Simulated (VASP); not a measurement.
# VBrO (Pmmn) in VASP: single point with PBEsol+U

Aim: the single point of VBrO with PBEsol+U.

Program: VASP 6.6.1. These are calculated values, not measurements. Logs are shortened: lines on timing, memory, paths and dates and some standing lists are left out, and cuts for length are marked.

### Step 1. The cell of the first run

Symmetry: Pmmn, No. 59, orthorhombic system. The conventional cell has a = 3.380 Å, b = 3.775 Å, c = 8.425 Å, α = 90.00°, β = 90.00°, γ = 90.00°. Within 2.6 Å of V (site symmetry mm2) lie 4 O at 1.97 to 2.07 Å and 2 Br at 2.53 Å. Br (site symmetry mm2) has 2 V at 2.53 Å and 5 O at 3.08 to 3.53 Å and 2 Br at 3.38 Å within 3.6 Å. O (site symmetry mm2) has 4 V at 1.97 to 2.07 Å and 4 O at 2.61 Å within 2.7 Å.

### Step 2. Single point, PBEsol+U, collinear spin, ferromagnetic start

Input file INCAR:

```
ALGO = Normal
EDIFF = 1E-6
ENCUT = 520
GGA = PS
ISIF = 2
ISMEAR = 0
ISPIN = 2
LASPH = T
LCHARG = F
LDAU = T
LDAUJ = 0 0 0
LDAUL = 2 -1 -1
LDAUPRINT = 1
LDAUTYPE = 2
LDAUU = 8 0 0
LMAXMIX = 4
LORBIT = 11
LREAL = F
LWAVE = F
MAGMOM = 2 2 0 0 0 0
NBANDS = 39
NELM = 150
PREC = Accurate
SIGMA = 0.05
```

Input file KPOINTS:

```
k-points
0
Gamma
  6 5 3
```

Input file POSCAR:

```
VBrO
1.0
    3.3800001300      0.0000000000      0.0000000000
    0.0000000000      3.7750001500      0.0000000000
    0.0000000000      0.0000000000      8.4250003300
V Br O
2 2 2
Direct
    0.5000000000      0.5000000000      0.1040000000
    0.0000000000      0.0000000000      0.8960000000
    0.0000000000      0.5000000000      0.3280000000
    0.5000000000      0.0000000000      0.6720000000
    0.0000000000      0.5000000000      0.9630000000
    0.5000000000      0.0000000000      0.0370000000
```

Potentials or basis: VASP PAW PBE potentials, release 64 (V_sv, Br, O).

On the command line:

```
> cat potpaw_PBE.64/V_sv/POTCAR potpaw_PBE.64/Br/POTCAR potpaw_PBE.64/O/POTCAR > POTCAR
> mpirun -np 1 vasp_std > vasp.out
```

OUTCAR:

```text
EDIFF = 1E-6
   ENCUT = 520
   GGA = PS
   ISIF = 2
   ISMEAR = 0
   ISPIN = 2
   LASPH = T
   LORBIT = 11
   LREAL = F
   NELM = 150
   PREC = Accurate

 ion  position               nearest neighbor table
   1  0.500  0.500  0.104-   6 1.97   6 1.97   5 2.07   5 2.07   3 2.53   3 2.53
   2  0.000  0.000  0.896-   5 1.97   5 1.97   6 2.07   6 2.07   4 2.53   4 2.53
   3  0.000  0.500  0.328-   1 2.53   1 2.53
   4  0.500  0.000  0.672-   2 2.53   2 2.53
   5  0.000  0.500  0.963-   2 1.97   2 1.97   1 2.07   1 2.07
   6  0.500  0.000  0.037-   1 1.97   1 1.97   2 2.07   2 2.07

  LATTYP: Found a simple orthorhombic cell.
 ALAT       =     3.3800001300
 B/A-ratio  =     1.1168639067
 C/A-ratio  =     2.4926035521

  Lattice vectors:

 A1 = (   3.3800001300,   0.0000000000,   0.0000000000)
 A2 = (   0.0000000000,   3.7750001500,   0.0000000000)
 A3 = (   0.0000000000,   0.0000000000,   8.4250003300)

Analysis of symmetry for initial positions (statically):
=====================================================================
 Subroutine PRICEL returns:
 Original cell was already a primitive cell.

 Routine SETGRP: Setting up the symmetry group for a
 simple orthorhombic supercell.

 Subroutine GETGRP returns: Found  8 space group operations
 (whereof  4 operations were pure point group operations)
 out of a pool of  8 trial point group operations.

The static configuration has the point symmetry C_2v.
 The point group associated with its full space group is D_2h.

Analysis of symmetry for dynamics (positions and initial velocities):
=====================================================================
 Subroutine PRICEL returns:
 Original cell was already a primitive cell.

 Routine SETGRP: Setting up the symmetry group for a
 simple orthorhombic supercell.

 Subroutine GETGRP returns: Found  8 space group operations
 (whereof  4 operations were pure point group operations)
 out of a pool of  8 trial point group operations.

The dynamic configuration has the point symmetry C_2v.
 The point group associated with its full space group is D_2h.

Analysis of structural, dynamic, and magnetic symmetry:
=====================================================================
 Subroutine PRICEL returns:
 Original cell was already a primitive cell.

 Routine SETGRP: Setting up the symmetry group for a
 simple orthorhombic supercell.

 Subroutine GETGRP returns: Found  8 space group operations
 (whereof  4 operations were pure point group operations)
 out of a pool of  8 trial point group operations.

The overall configuration has the point symmetry C_2v.
 The point group associated with its full space group is D_2h.

 Subroutine INISYM returns: Found  8 space group operations
 (whereof  4 operations are pure point group operations),
 and found     1 'primitive' translations

----------------------------------------------------------------------------------------

                                     Primitive cell

  volume of cell :     107.4988

  direct lattice vectors                    reciprocal lattice vectors
     3.380000130  0.000000000  0.000000000     0.295857977  0.000000000  0.000000000
     0.000000000  3.775000150  0.000000000     0.000000000  0.264900652  0.000000000
     0.000000000  0.000000000  8.425000330     0.000000000  0.000000000  0.118694357

  length of vectors
     3.380000130  3.775000150  8.425000330     0.295857977  0.264900652  0.118694357

  position of ions in fractional coordinates (direct lattice)
     0.500000000  0.500000000  0.104000000
     0.000000000  0.000000000  0.896000000
     0.000000000  0.500000000  0.328000000
     0.500000000  0.000000000  0.672000000
     0.000000000  0.500000000  0.963000000
     0.500000000  0.000000000  0.037000000

  ion indices of the primitive-cell ions
   primitive index   ion index
                 1           1
                 2           2
                 3           3
                 4           4
                 5           5
                 6           6

----------------------------------------------------------------------------------------

 KPOINTS: k-points

[... 103 lines left out ...]
  energy-cutoff  :      520.00
  volume of cell :      107.50
 maximum number of plane-waves:      2917
 NGX is ok and might be reduce to    28
   NGX = 13   NGY = 15   NGZ = 31

atom =   1  type =  1  l = 2

 onsite density matrix

spin component  1

  0.9507  0.0000  0.0000  0.0000  0.0000
  0.0000  0.0792  0.0000  0.0000  0.0000
  0.0000  0.0000  0.9033  0.0000 -0.1705
  0.0000  0.0000  0.0000  0.1931  0.0000
  0.0000  0.0000 -0.1705  0.0000  0.2430

spin component  2

  0.0342  0.0000  0.0000  0.0000  0.0000
  0.0000  0.0601  0.0000  0.0000  0.0000
  0.0000  0.0000  0.0529  0.0000  0.0468
  0.0000  0.0000  0.0000  0.1379  0.0000
  0.0000  0.0000  0.0468  0.0000  0.1439

 occupancies and eigenvectors

  o =  0.0331  v =  0.0000  0.0000  0.0000  0.0000  0.0000  0.0000  0.0000  0.9212 -0.0000 -0.3891      0.0000  0.0000  0.0000  0.0000  0.0000  0.0000  0.0000  0.0000  0.0000  0.0000
  o =  0.0342  v =  0.0000  0.0000  0.0000  0.0000  0.0000  1.0000  0.0000  0.0000  0.0000  0.0000      0.0000  0.0000  0.0000  0.0000  0.0000  0.0000  0.0000  0.0000  0.0000  0.0000
  o =  0.0601  v =  0.0000  0.0000  0.0000  0.0000  0.0000  0.0000  1.0000  0.0000  0.0000  0.0000      0.0000  0.0000  0.0000  0.0000  0.0000  0.0000  0.0000  0.0000  0.0000  0.0000
  o =  0.0792  v =  0.0000  1.0000  0.0000  0.0000  0.0000  0.0000  0.0000  0.0000  0.0000  0.0000      0.0000  0.0000  0.0000  0.0000  0.0000  0.0000  0.0000  0.0000  0.0000  0.0000
  o =  0.1379  v =  0.0000  0.0000  0.0000  0.0000  0.0000  0.0000  0.0000  0.0000  1.0000  0.0000      0.0000  0.0000  0.0000  0.0000  0.0000  0.0000  0.0000  0.0000  0.0000  0.0000
  o =  0.1636  v =  0.0000  0.0000  0.0000  0.0000  0.0000  0.0000  0.0000  0.3891 -0.0000  0.9212      0.0000  0.0000  0.0000  0.0000  0.0000  0.0000  0.0000  0.0000  0.0000  0.0000
  o =  0.1931  v =  0.0000  0.0000  0.0000  1.0000  0.0000  0.0000  0.0000  0.0000  0.0000  0.0000      0.0000  0.0000  0.0000  0.0000  0.0000  0.0000  0.0000  0.0000  0.0000  0.0000
  o =  0.2016  v =  0.0000  0.0000 -0.2361  0.0000 -0.9717  0.0000  0.0000  0.0000  0.0000  0.0000      0.0000  0.0000  0.0000  0.0000  0.0000  0.0000  0.0000  0.0000  0.0000  0.0000
  o =  0.9447  v =  0.0000  0.0000 -0.9717  0.0000  0.2361  0.0000  0.0000  0.0000  0.0000  0.0000      0.0000  0.0000  0.0000  0.0000  0.0000  0.0000  0.0000  0.0000  0.0000  0.0000
  o =  0.9507  v =  1.0000  0.0000  0.0000  0.0000  0.0000  0.0000  0.0000  0.0000  0.0000  0.0000      0.0000  0.0000  0.0000  0.0000  0.0000  0.0000  0.0000  0.0000  0.0000  0.0000

atom =   2  type =  1  l = 2

 onsite density matrix

spin component  1

  0.9507  0.0000  0.0000  0.0000  0.0000
  0.0000  0.0792  0.0000  0.0000  0.0000
  0.0000  0.0000  0.9033  0.0000 -0.1705
  0.0000  0.0000  0.0000  0.1931  0.0000
  0.0000  0.0000 -0.1705  0.0000  0.2430

spin component  2

  0.0342  0.0000  0.0000  0.0000  0.0000
  0.0000  0.0601  0.0000  0.0000  0.0000
  0.0000  0.0000  0.0529  0.0000  0.0468
  0.0000  0.0000  0.0000  0.1379  0.0000
  0.0000  0.0000  0.0468  0.0000  0.1439

 occupancies and eigenvectors

  o =  0.0331  v =  0.0000  0.0000  0.0000  0.0000  0.0000  0.0000  0.0000 -0.9212  0.0000  0.3891      0.0000  0.0000  0.0000  0.0000  0.0000  0.0000  0.0000  0.0000  0.0000  0.0000
  o =  0.0342  v =  0.0000  0.0000  0.0000  0.0000  0.0000  1.0000  0.0000  0.0000  0.0000  0.0000      0.0000  0.0000  0.0000  0.0000  0.0000  0.0000  0.0000  0.0000  0.0000  0.0000
  o =  0.0601  v =  0.0000  0.0000  0.0000  0.0000  0.0000  0.0000  1.0000  0.0000  0.0000  0.0000      0.0000  0.0000  0.0000  0.0000  0.0000  0.0000  0.0000  0.0000  0.0000  0.0000
  o =  0.0792  v =  0.0000  1.0000  0.0000  0.0000  0.0000  0.0000  0.0000  0.0000  0.0000  0.0000      0.0000  0.0000  0.0000  0.0000  0.0000  0.0000  0.0000  0.0000  0.0000  0.0000
  o =  0.1379  v =  0.0000  0.0000  0.0000  0.0000  0.0000  0.0000  0.0000  0.0000 -1.0000  0.0000      0.0000  0.0000  0.0000  0.0000  0.0000  0.0000  0.0000  0.0000  0.0000  0.0000
  o =  0.1636  v =  0.0000  0.0000  0.0000  0.0000  0.0000  0.0000  0.0000 -0.3891  0.0000 -0.9212      0.0000  0.0000  0.0000  0.0000  0.0000  0.0000  0.0000  0.0000  0.0000  0.0000
  o =  0.1931  v =  0.0000  0.0000  0.0000  1.0000  0.0000  0.0000  0.0000  0.0000  0.0000  0.0000      0.0000  0.0000  0.0000  0.0000  0.0000  0.0000  0.0000  0.0000  0.0000  0.0000
  o =  0.2016  v =  0.0000  0.0000 -0.2361  0.0000 -0.9717  0.0000  0.0000  0.0000  0.0000  0.0000      0.0000  0.0000  0.0000  0.0000  0.0000  0.0000  0.0000  0.0000  0.0000  0.0000
  o =  0.9447  v =  0.0000  0.0000 -0.9717  0.0000  0.2361  0.0000  0.0000  0.0000  0.0000  0.0000      0.0000  0.0000  0.0000  0.0000  0.0000  0.0000  0.0000  0.0000  0.0000  0.0000
  o =  0.9507  v =  1.0000  0.0000  0.0000  0.0000  0.0000  0.0000  0.0000  0.0000  0.0000  0.0000      0.0000  0.0000  0.0000  0.0000  0.0000  0.0000  0.0000  0.0000  0.0000  0.0000

 number of electron      51.9999983 magnetization       4.0000197

 Free energy of the ion-electron system (eV)
  ---------------------------------------------------
  ext. energy  EPLUGINS =         0.00000000
  ---------------------------------------------------
  free energy    TOTEN  =       -34.51626157 eV

  energy without entropy =      -34.51626157  energy(sigma->0) =      -34.51626157

 E-fermi :   3.1136     XC(G=0):  -9.9137

 val. band max:        2.8734371219   @ k =   0.5000   0.0000   0.0000
 cond. band min:       5.6687459338   @ k =   0.5000   0.4000   0.3333
 fundamental gap:      2.7953088120
 Fermi energy:         3.1135760281

 spin component 1

 k-point     1 :       0.0000    0.0000    0.0000
  band No.  band energies     occupation
      1     -62.4543      1.00000
      2     -62.4298      1.00000
      3     -36.5158      1.00000
      4     -36.5079      1.00000
      5     -36.4314      1.00000
      6     -36.4230      1.00000
[... 973 lines left out ...]
     37      10.7708      0.00000
     38      10.7708      0.00000
 Fermi energy:         3.1135760281

 spin component 2

 k-point     1 :       0.0000    0.0000    0.0000
  band No.  band energies     occupation
      1     -60.5004      1.00000
      2     -60.4738      1.00000
      3     -34.8072      1.00000
      4     -34.7154      1.00000
      5     -34.6729      1.00000
      6     -34.5773      1.00000
[... 973 lines left out ...]
     37      11.5073      0.00000
     38      11.5073      0.00000
 [bands above 38 left out]

------------------------ aborting loop because EDIFF is reached ----------------------------------------

  FORCE on cell =-STRESS in cart. coord.  units (eV):
  Direction    XX          YY          ZZ          XY          YZ          ZX
  --------------------------------------------------------------------------------------
  -------------------------------------------------------------------------------------
  Total        6.0361380      7.5735114      4.5076983      0.0000000      0.0000000      0.0000000
  in kB       89.9634554    112.8766862     67.1833729      0.0000000      0.0000000      0.0000000
  external PRESSURE =      90.0078382 kB  Pullay stress =       0.0000000 kB

 VOLUME and BASIS-vectors are now :
 -----------------------------------------------------------------------------
  energy-cutoff  :      520.00
  volume of cell :      107.50
      direct lattice vectors                 reciprocal lattice vectors
     3.380000130  0.000000000  0.000000000     0.295857977  0.000000000  0.000000000
     0.000000000  3.775000150  0.000000000     0.000000000  0.264900652  0.000000000
     0.000000000  0.000000000  8.425000330     0.000000000  0.000000000  0.118694357

 POSITION                                       TOTAL-FORCE (eV/Angst)
 -----------------------------------------------------------------------------------
      1.69000      1.88750      0.87620         0.000000      0.000000      1.060853
      0.00000      0.00000      7.54880         0.000000      0.000000     -1.060853
      0.00000      1.88750      2.76340         0.000000      0.000000      0.352626
      1.69000      0.00000      5.66160         0.000000      0.000000     -0.352626
      0.00000      1.88750      8.11328         0.000000      0.000000     -0.348377
      1.69000      0.00000      0.31173         0.000000      0.000000      0.348377
 -----------------------------------------------------------------------------------
    total drift:                                0.000000      0.000000      0.000000

  FREE ENERGIE OF THE ION-ELECTRON SYSTEM (eV)
  ---------------------------------------------------
  free  energy   TOTEN  =       -34.5162615653 eV

  energy  without entropy=      -34.5162615653  energy(sigma->0) =      -34.51626157

 total charge

# of ion       s       p       d       tot
------------------------------------------
    1        2.243   6.237   2.774  11.253
    2        2.243   6.237   2.774  11.253
    3        1.607   3.281   0.019   4.907
    4        1.607   3.281   0.019   4.907
    5        1.553   3.560   0.000   5.112
    6        1.553   3.560   0.000   5.112
--------------------------------------------------
tot         10.806  26.154   5.586  42.546

 magnetization (x)

# of ion       s       p       d       tot
------------------------------------------
    1        0.021   0.017   1.934   1.971
    2        0.021   0.017   1.934   1.971
    3       -0.001  -0.027   0.002  -0.026
    4       -0.001  -0.027   0.002  -0.026
    5       -0.004  -0.019   0.000  -0.022
    6       -0.004  -0.019   0.000  -0.022
--------------------------------------------------
tot          0.033  -0.057   3.871   3.847
```

It took 5.6 min on 1 thread of AMD EPYC 7R43 (Zen 3), shared host; peak memory 0.31 GiB.

Results:

| Item | Value |
| --- | --- |
| Free energy | -34.5163 eV |
| Pressure | 9.0 GPa |
| Largest force | 1.061 eV/Å |
| Band gap on the k mesh | 2.80 eV (least direct gap 3.53 eV) |
| Net moment | 4.00 μB per cell |
| Site moments | V +1.97; Br -0.03; O -0.02 μB |
| Valence electrons inside the program's atomic spheres | V 11.25; Br 4.91; O 5.11 |

Forces in eV/Å, atoms in the order of the input:
```
V    0.000  0.000  1.061
V    0.000  0.000 -1.061
Br   0.000  0.000  0.353
Br   0.000  0.000 -0.353
O    0.000  0.000 -0.348
O    0.000  0.000  0.348
```

Levels at points of the mesh, in eV from the valence-band top:
Spin up:
| k point | band 25 | band 26 | band 27 | band 28 | band 29 | band 30 | band 31 | band 32 |
| --- | --- | --- | --- | --- | --- | --- | --- | --- |
| (0.00, 0.00, 0.00) | -0.89 | -0.75 | -0.51 | -0.41 | 3.82 | 3.91 | 4.08 | 4.39 |
| (0.50, 0.00, 0.00) | -1.73 | -1.73 | 0.00 | 0.00 | 3.53 | 3.53 | 3.97 | 3.97 |
Spin down:
```tsv
k point	band 22	band 23	band 24	band 25	band 26	band 27
(0.00, 0.00, 0.00)	-0.75	-0.69	-0.35	4.32	4.75	4.88
(0.50, 0.00, 0.00)	-1.96	-0.27	-0.27	4.63	4.63	5.11
```

Eigenvalues of the final occupation matrices:
| site | spin | trace | eigenvalues |
| --- | --- | --- | --- |
| site 1 d | 1 | 2.37 | 0.08 0.19 0.20 0.94 0.95 |
| site 1 d | 2 | 0.43 | 0.03 0.03 0.06 0.14 0.16 |
| site 2 d | 1 | 2.37 | 0.08 0.19 0.20 0.94 0.95 |
| site 2 d | 2 | 0.43 | 0.03 0.03 0.06 0.14 0.16 |

Caveat: the cell stands under pressure; the PAW data sets were made with another functional, which shifts forces and pressure a little; this functional lacks dispersion, which binds layers or chains, so the pressure and a relaxed spacing across them are unreliable. A k mesh can miss the band edges.
